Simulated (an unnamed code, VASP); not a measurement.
# K2Se5 (P2_12_12_1) in two plane-wave programs, part 2 of 2

One calculation is typed for both programs; each brings its own data sets. How far apart do they land? The structure shown is the start of the unnamed-code relaxation below; VASP solves that cell, so the two are compared at the walk's first step.

VASP 6.6.1 and the unnamed code.

So far: The structure; the unnamed code: relaxation, LDA.

### 3. VASP: single point, LDA, start cell

Level of this step: LDA; plane waves and PAW (K_sv, Se) (VASP).

The same cell, functional (in two slightly different forms), mesh and smearing now go to VASP, with its own data sets.

Lines of VASP's logs that name or quote its potential files are left out.

INCAR

```
SYSTEM = K2Se5
PREC = Accurate
ENCUT = 400
EDIFF = 1E-06
NELM = 120
ISMEAR = -1
SIGMA = 0.01
LREAL = .FALSE.
ALGO = Normal
GGA = PW92
NBANDS = 116
LORBIT = 11
LWAVE = .FALSE.
LCHARG = .FALSE.
ISIF = 2
LASPH = .TRUE.
GGA_COMPAT = .FALSE.
EFERMI = MIDGAP
KPAR = 4
```

POSCAR

```
K2Se5
1.0
    6.7568930000      0.0000000000      0.0000000000
    0.0000000000      7.0158490000      0.0000000000
    0.0000000000      0.0000000000     17.9865490000
K Se
8 20
Direct
    0.8730427950      0.0860286830      0.5062424565
    0.3730427950      0.4139713170      0.4937575435
    0.1269572790      0.5860286830      0.9937575435
    0.6269572790      0.9139713170      0.0062424565
    0.0857337463      0.7611513589      0.3375228761
    0.5857337463      0.7388486411      0.6624771239
    0.9142663277      0.2611513589      0.1624771239
    0.4142663277      0.2388486411      0.8375228761
    0.4663380788      0.6273443171      0.2051712644
    0.9663380788      0.8726556829      0.7948287356
    0.5336619952      0.1273443171      0.2948287356
    0.0336619952      0.3726556829      0.7051712644
    0.2605567011      0.8649040195      0.1504586566
    0.7605567011      0.6350959805      0.8495413434
    0.7394433729      0.3649040195      0.3495413434
    0.2394433729      0.1350959805      0.6504586566
    0.9303351407      0.7588076653      0.1621242630
    0.4303351407      0.7411923347      0.8378757370
    0.0696649333      0.2588076653      0.3378757370
    0.5696649333      0.2411923347      0.6621242630
    0.0723006491      0.6416447959      0.6263093048
    0.5723006491      0.8583552041      0.3736906952
    0.9276994249      0.1416447959      0.8736906952
    0.4276994249      0.3583552041      0.1263093048
    0.8969080907      0.5795213095      0.5167429561
    0.3969080907      0.9204786905      0.4832570439
    0.1030919833      0.0795213095      0.9832570439
    0.6030919833      0.4204786905      0.0167429561
```

KPOINTS

```
Automatic mesh
0
Gamma
4 4 2
0 0 0
```

The projector-augmented-wave data sets are K_sv and Se (LDA family, release 64).

The run is started by

```sh
> mpirun -np 4 vasp_std
```

Numbers of over 12 decimals in the logs are rounded to 6 here.

Log:

```text
[banner, memory and clock lines left out]
running    4 mpi-ranks, on    1 nodes
 distrk:  each k-point on    1 cores,    4 groups
 distr:  one band on    1 cores,    1 groups

 POSCAR found type information on POSCAR K Se
 POSCAR found :  2 types and      28 ions
|                                                                             |
|               ----> ADVICE to this user running VASP <----                  |
|                                                                             |
|     You have a (more or less) 'large supercell' and for larger cells it     |
|     might be more efficient to use real-space projection operators.         |
|     Therefore, try LREAL= Auto in the INCAR file.                           |
|     Mind: For very accurate calculation, you might also keep the            |
|     reciprocal projection scheme (i.e. LREAL=.FALSE.).                      |
|                                                                             |

|                                                                             |
|               ----> ADVICE to this user running VASP <----                  |
|                                                                             |
|     You enforced a specific xc type in the INCAR file but a different       |
|     [... a line on the potential file left out ...]
|     I HOPE YOU KNOW WHAT YOU ARE DOING!                                     |
|                                                                             |

 LDA part: xc-table for (Slater(with rela. corr.)+PW92), standard interpolation
 POSCAR, INCAR and KPOINTS ok, starting setup
 FFT: planning ... GRIDC
 FFT: planning ... GRID_SOFT
 FFT: planning ... GRID
 WAVECAR not read
 entering main loop
       N       E                     dE             d eps       ncg     rms          rms(c)
DAV:   1     0.120257255265E+04    0.12026E+04   -0.71229E+04  4176   0.116E+03
DAV:   2     0.158334334329E+02   -0.11867E+04   -0.11535E+04  5216   0.310E+02
DAV:   3    -0.106279998227E+03   -0.12211E+03   -0.12060E+03  5296   0.927E+01
DAV:   4    -0.110766643089E+03   -0.44866E+01   -0.44505E+01  5800   0.197E+01
DAV:   5    -0.111094231818E+03   -0.32759E+00   -0.32717E+00  7120   0.362E+00    0.185E+01
DAV:   6    -0.108054657989E+03    0.30396E+01   -0.32691E+00  5576   0.595E+00    0.115E+01
DAV:   7    -0.107768838312E+03    0.28582E+00   -0.46746E+00  4944   0.442E+00    0.297E+00
DAV:   8    -0.107642902045E+03    0.12594E+00   -0.49177E-01  4648   0.242E+00    0.113E+00
DAV:   9    -0.107647423932E+03   -0.45219E-02   -0.16567E-01  4608   0.952E-01    0.350E-01
DAV:  10    -0.107647505737E+03   -0.81805E-04   -0.10351E-02  6760   0.254E-01    0.234E-01
DAV:  11    -0.107647493551E+03    0.12186E-04   -0.14855E-03  5504   0.809E-02    0.123E-01
DAV:  12    -0.107647366497E+03    0.12705E-03   -0.58478E-04  4736   0.545E-02    0.221E-02
DAV:  13    -0.107647371047E+03   -0.45501E-05   -0.92107E-05  5360   0.230E-02    0.222E-02
DAV:  14    -0.107647371417E+03   -0.36971E-06   -0.11025E-05  5112   0.767E-03    0.124E-02
DAV:  15    -0.107647372588E+03   -0.11711E-05   -0.22647E-06  2856   0.429E-03    0.345E-03
DAV:  16    -0.107647372676E+03   -0.87506E-07   -0.73390E-07  2416   0.231E-03
   1 F= -.10764737E+03 E0= -.10764737E+03  d E =-.501714E-17
```

OUTCAR, selected parts (step 3):

```text
ion  position               nearest neighbor table
   1  0.873  0.086  0.506-
   2  0.373  0.414  0.494-
   3  0.127  0.586  0.994-
   4  0.627  0.914  0.006-
   5  0.086  0.761  0.338-
   6  0.586  0.739  0.662-
   7  0.914  0.261  0.162-
   8  0.414  0.239  0.838-
   9  0.466  0.627  0.205-  24 2.38  13 2.38
  10  0.966  0.873  0.795-  23 2.38  14 2.38
  11  0.534  0.127  0.295-  22 2.38  15 2.38
  12  0.034  0.373  0.705-  21 2.38  16 2.38
  13  0.261  0.865  0.150-  17 2.36   9 2.38
  14  0.761  0.635  0.850-  18 2.36  10 2.38
  15  0.739  0.365  0.350-  19 2.36  11 2.38
  16  0.239  0.135  0.650-  20 2.36  12 2.38
  17  0.930  0.759  0.162-  13 2.36
  18  0.430  0.741  0.838-  14 2.36
  19  0.070  0.259  0.338-  15 2.36
  20  0.570  0.241  0.662-  16 2.36
  21  0.072  0.642  0.626-  25 2.34  12 2.38
  22  0.572  0.858  0.374-  26 2.34  11 2.38
  23  0.928  0.142  0.874-  27 2.34  10 2.38
  24  0.428  0.358  0.126-  28 2.34   9 2.38
  25  0.897  0.580  0.517-  21 2.34
  26  0.397  0.920  0.483-  22 2.34
  27  0.103  0.080  0.983-  23 2.34
  28  0.603  0.420  0.017-  24 2.34

  LATTYP: Found a simple orthorhombic cell.
 ALAT       =     6.7568930000
 B/A-ratio  =     1.0383247152
 C/A-ratio  =     2.6619555763

 Subroutine GETGRP returns: Found  4 space group operations
 (whereof  1 operations were pure point group operations)

The static configuration has the point symmetry C_1 .
 The point group associated with its full space group is D_2 .

 Found     18 irreducible k-points:

   k-points           NKPTS =     18   k-points in BZ     NKDIM =     18   number of bands    NBANDS=    116

   dimension x,y,z NGX =    48 NGY =   48 NGZ =  120
   dimension x,y,z NGXF=    96 NGYF=   96 NGZF=  240

   ENCUT  =  400.0 eV  29.40 Ry    5.42 a.u.  11.02 11.44 29.33*2*pi/ulx,y,z

   NELECT =     192.0000    total number of electrons

 k-points in reciprocal lattice and weights: Automatic mesh
   0.00000000  0.00000000  0.00000000       0.031
   0.25000000  0.00000000  0.00000000       0.062
   0.50000000  0.00000000  0.00000000       0.031
   0.00000000  0.25000000  0.00000000       0.062
   0.25000000  0.25000000  0.00000000       0.125
   0.50000000  0.25000000  0.00000000       0.062
   0.00000000  0.50000000  0.00000000       0.031
   0.25000000  0.50000000  0.00000000       0.062
   0.50000000  0.50000000  0.00000000       0.031
[...]
0.25000000  0.50000000  0.50000000       0.062
   0.50000000  0.50000000  0.50000000       0.031

 average (electrostatic) potential at core
       1 -35.1199       2 -35.1199       3 -35.1199       4 -35.1199       5 -35.0431
       6 -35.0431       7 -35.0431       8 -35.0431       9 -63.6644      10 -63.6644
      11 -63.6644      12 -63.6644      13 -63.5557      14 -63.5557      15 -63.5557
      16 -63.5557      17 -62.2658      18 -62.2658      19 -62.2658      20 -62.2658
      21 -63.6633      22 -63.6633      23 -63.6633      24 -63.6633      25 -62.2729
      26 -62.2729      27 -62.2729      28 -62.2729

 E-fermi :   1.7234

 k-point     1 :       0.0000    0.0000    0.0000
  band No.  band energies     occupation
    ...
     92       1.0258      2.00000
     93       1.1682      2.00000
     94       1.1689      2.00000
     95       1.1982      2.00000
     96       1.3045      2.00000
     97       2.1274      0.00000
     98       2.5313      0.00000
     99       2.6486      0.00000
    100       2.7764      0.00000
    101       3.0251      0.00000
    ...

 k-point     2 :       0.2500    0.0000    0.0000
  band No.  band energies     occupation
    ...
     92       0.9780      2.00000
     93       1.0852      2.00000
     94       1.0939      2.00000
     95       1.1700      2.00000
     96       1.1885      2.00000
     97       2.1625      0.00000
     98       2.4093      0.00000
     99       2.6923      0.00000
    100       2.8127      0.00000
    101       3.0360      0.00000
    ...

 k-point     3 :       0.5000    0.0000    0.0000
  band No.  band energies     occupation
    ...
     92       0.8809      2.00000
     93       1.0641      2.00000
     94       1.0641      2.00000
     95       1.1208      2.00000
     96       1.1208      2.00000
     97       2.3215      0.00000
     98       2.3215      0.00000
     99       2.7843      0.00000
    100       2.7843      0.00000
    101       3.2012      0.00000
    ...

  Total      -10.3762679     -9.7756685    -10.3508332      0.0000000      0.0000000      0.0000000
  in kB      -19.4973972    -18.3688483    -19.4496045      0.0000000      0.0000000      0.0000000
  external PRESSURE =     -19.1052833 kB  Pullay stress =       0.0000000 kB

  energy-cutoff  :      400.00
  volume of cell :      852.66
      direct lattice vectors                 reciprocal lattice vectors
     6.756893000  0.000000000  0.000000000     0.147997016  0.000000000  0.000000000
     0.000000000  7.015849000  0.000000000     0.000000000  0.142534425  0.000000000
     0.000000000  0.000000000 17.986549000     0.000000000  0.000000000  0.055597102

 POSITION                                       TOTAL-FORCE (eV/Angst)
 -----------------------------------------------------------------------------------
      5.89906      0.60356      9.10555        -0.026801      0.011942     -0.036194
      2.52061      2.90436      8.88099        -0.026801     -0.011942      0.036194
      0.85784      4.11149     17.87427         0.026801      0.011942      0.036194
      4.23628      6.41228      0.11228         0.026801     -0.011942     -0.036194
      0.57929      5.34012      6.07087         0.033835      0.009727     -0.025319
      3.95774      5.18365     11.91568         0.033835     -0.009727      0.025319
      6.17760      1.83220      2.92240        -0.033835      0.009727      0.025319
      2.79915      1.67573     15.06415        -0.033835     -0.009727     -0.025319
      3.15100      4.40135      3.69032         0.165846      0.048713      0.096586
      6.52944      6.12242     14.29623         0.165846     -0.048713     -0.096586
      3.60590      0.89343      5.30295        -0.165846      0.048713     -0.096586
      0.22745      2.61450     12.68360        -0.165846     -0.048713      0.096586
      1.76055      6.06804      2.70623        -0.031311      0.089217     -0.040676
      5.13900      4.45574     15.28032        -0.031311     -0.089217      0.040676
      4.99634      2.56011      6.28704         0.031311      0.089217      0.040676
      1.61789      0.94781     11.69951         0.031311     -0.089217     -0.040676
      6.28617      5.32368      2.91606        -0.082013     -0.025227      0.011013
      2.90773      5.20009     15.07049        -0.082013      0.025227     -0.011013
      0.47072      1.81576      6.07722         0.082013     -0.025227     -0.011013
      3.84917      1.69217     11.90933         0.082013      0.025227      0.011013
      0.48853      4.50168     11.26514         0.006777      0.089078      0.020797
      3.86697      6.02209      6.72141         0.006777     -0.089078     -0.020797
      6.26837      0.99376     15.71468        -0.006777      0.089078     -0.020797
      2.88992      2.51417      2.27187        -0.006777     -0.089078      0.020797
      6.06031      4.06583      9.29442        -0.037816     -0.013144     -0.075184
      2.68187      6.45794      8.69213        -0.037816      0.013144      0.075184
      0.69658      0.55791     17.68540         0.037816     -0.013144      0.075184
      4.07503      2.95002      0.30115         0.037816      0.013144     -0.075184
 -----------------------------------------------------------------------------------
    total drift:                                0.000000     -0.000000      0.000000

  FREE ENERGIE OF THE ION-ELECTRON SYSTEM (eV)
  ---------------------------------------------------
  free  energy   TOTEN  =      -107.6473726758 eV

  energy  without entropy=     -107.6473726758  energy(sigma->0) =     -107.64737268

 total charge
# of ion       s       p       d       tot
------------------------------------------
    1        1.955   5.553   0.027   7.535
    2        1.955   5.553   0.027   7.535
    3        1.955   5.553   0.027   7.535
    4        1.955   5.553   0.027   7.535
    5        1.955   5.554   0.028   7.537
    6        1.955   5.554   0.028   7.537
    7        1.955   5.554   0.028   7.537
    8        1.955   5.554   0.028   7.537
    9        1.513   2.183   0.057   3.753
   10        1.513   2.183   0.057   3.753
   11        1.513   2.183   0.057   3.753
   12        1.513   2.183   0.057   3.753
   13        1.491   2.231   0.058   3.780
   14        1.491   2.231   0.058   3.780
   15        1.491   2.231   0.058   3.780
   16        1.491   2.231   0.058   3.780
   17        1.487   2.270   0.027   3.785
   18        1.487   2.270   0.027   3.785
   19        1.487   2.270   0.027   3.785
   20        1.487   2.270   0.027   3.785
   21        1.495   2.224   0.062   3.781
   22        1.495   2.224   0.062   3.781
   23        1.495   2.224   0.062   3.781
   24        1.495   2.224   0.062   3.781
   25        1.478   2.297   0.027   3.801
   26        1.478   2.297   0.027   3.801
   27        1.478   2.297   0.027   3.801
   28        1.478   2.297   0.027   3.801
--------------------------------------------------
tot         45.493  89.244   1.148 135.885

[... 3 further parts left out ...]
```

The run ends at a pressure of -1.91 GPa, with forces up to 0.20 eV/Å.

### 4. Side by side

Known differences besides the potentials themselves: the data sets hold 392 valence electrons in the unnamed code (on its default PAW (the set named soft_2) files) and 192 in VASP; the cutoff is 420 eV in the unnamed code and 400 eV in VASP; VASP's log shows a relativistic correction to its local exchange, the unnamed code's none. Total energies have different zeros and are not compared.

Forces on 10 of the 28 atoms, those with the largest forces and the largest differences (eV/Å; atoms numbered as in POSCAR):

```csv
atom,"unnamed code x, y, z","VASP x, y, z"
Se9,"0.147, 0.046, 0.068","0.166, 0.049, 0.097"
Se10,"0.147, -0.046, -0.068","0.166, -0.049, -0.097"
Se11,"-0.147, 0.046, -0.068","-0.166, 0.049, -0.097"
Se12,"-0.147, -0.046, 0.068","-0.166, -0.049, 0.097"
Se14,"-0.046, -0.058, 0.026","-0.031, -0.089, 0.041"
Se15,"0.046, 0.058, 0.026","0.031, 0.089, 0.041"
Se16,"0.046, -0.058, -0.026","0.031, -0.089, -0.041"
Se21,"-0.015, 0.059, 0.007","0.007, 0.089, 0.021"
Se22,"-0.015, -0.059, -0.007","0.007, -0.089, -0.021"
Se23,"0.015, 0.059, -0.007","-0.007, 0.089, -0.021"
```

The forces differ by 18 meV/Å r.m.s., which is 29.3 % of the r.m.s. force of 0.061 eV/Å (both taken over all components).

### 5. Summary of results

```
r.m.s. force difference (single point, LDA, start cell) : 18 meV/Å
```

**Reading.** The r.m.s. force difference is 18 meV/Å (single point, LDA, start cell), beyond the 12 meV/Å picked in this series as the mark of a large difference. The data sets hold unlike numbers of valence electrons (392 in the unnamed code and 192 in VASP), so part of the differences may come from the potentials. What causes the difference of the single point, LDA, start cell pair stays open here. Such differences can come from data sets, numerical settings and the points named under the comparisons, not from the functional's error against experiment.

[Lines on the potential files, build, host, timing and source positions are cut from VASP's logs without a mark.]

[Logs are printed without paths, hosts, clocks, repeated set-up lines and the standing remarks that a program may print on its own settings, such as how far it seeks lower states.]

[Hosts, paths, dates, database ids (printed as entryN), source tags and the programs' standing remarks are cut or masked in the printed files.]

[VASP runs that did not converge can be left out without a line of their own.]
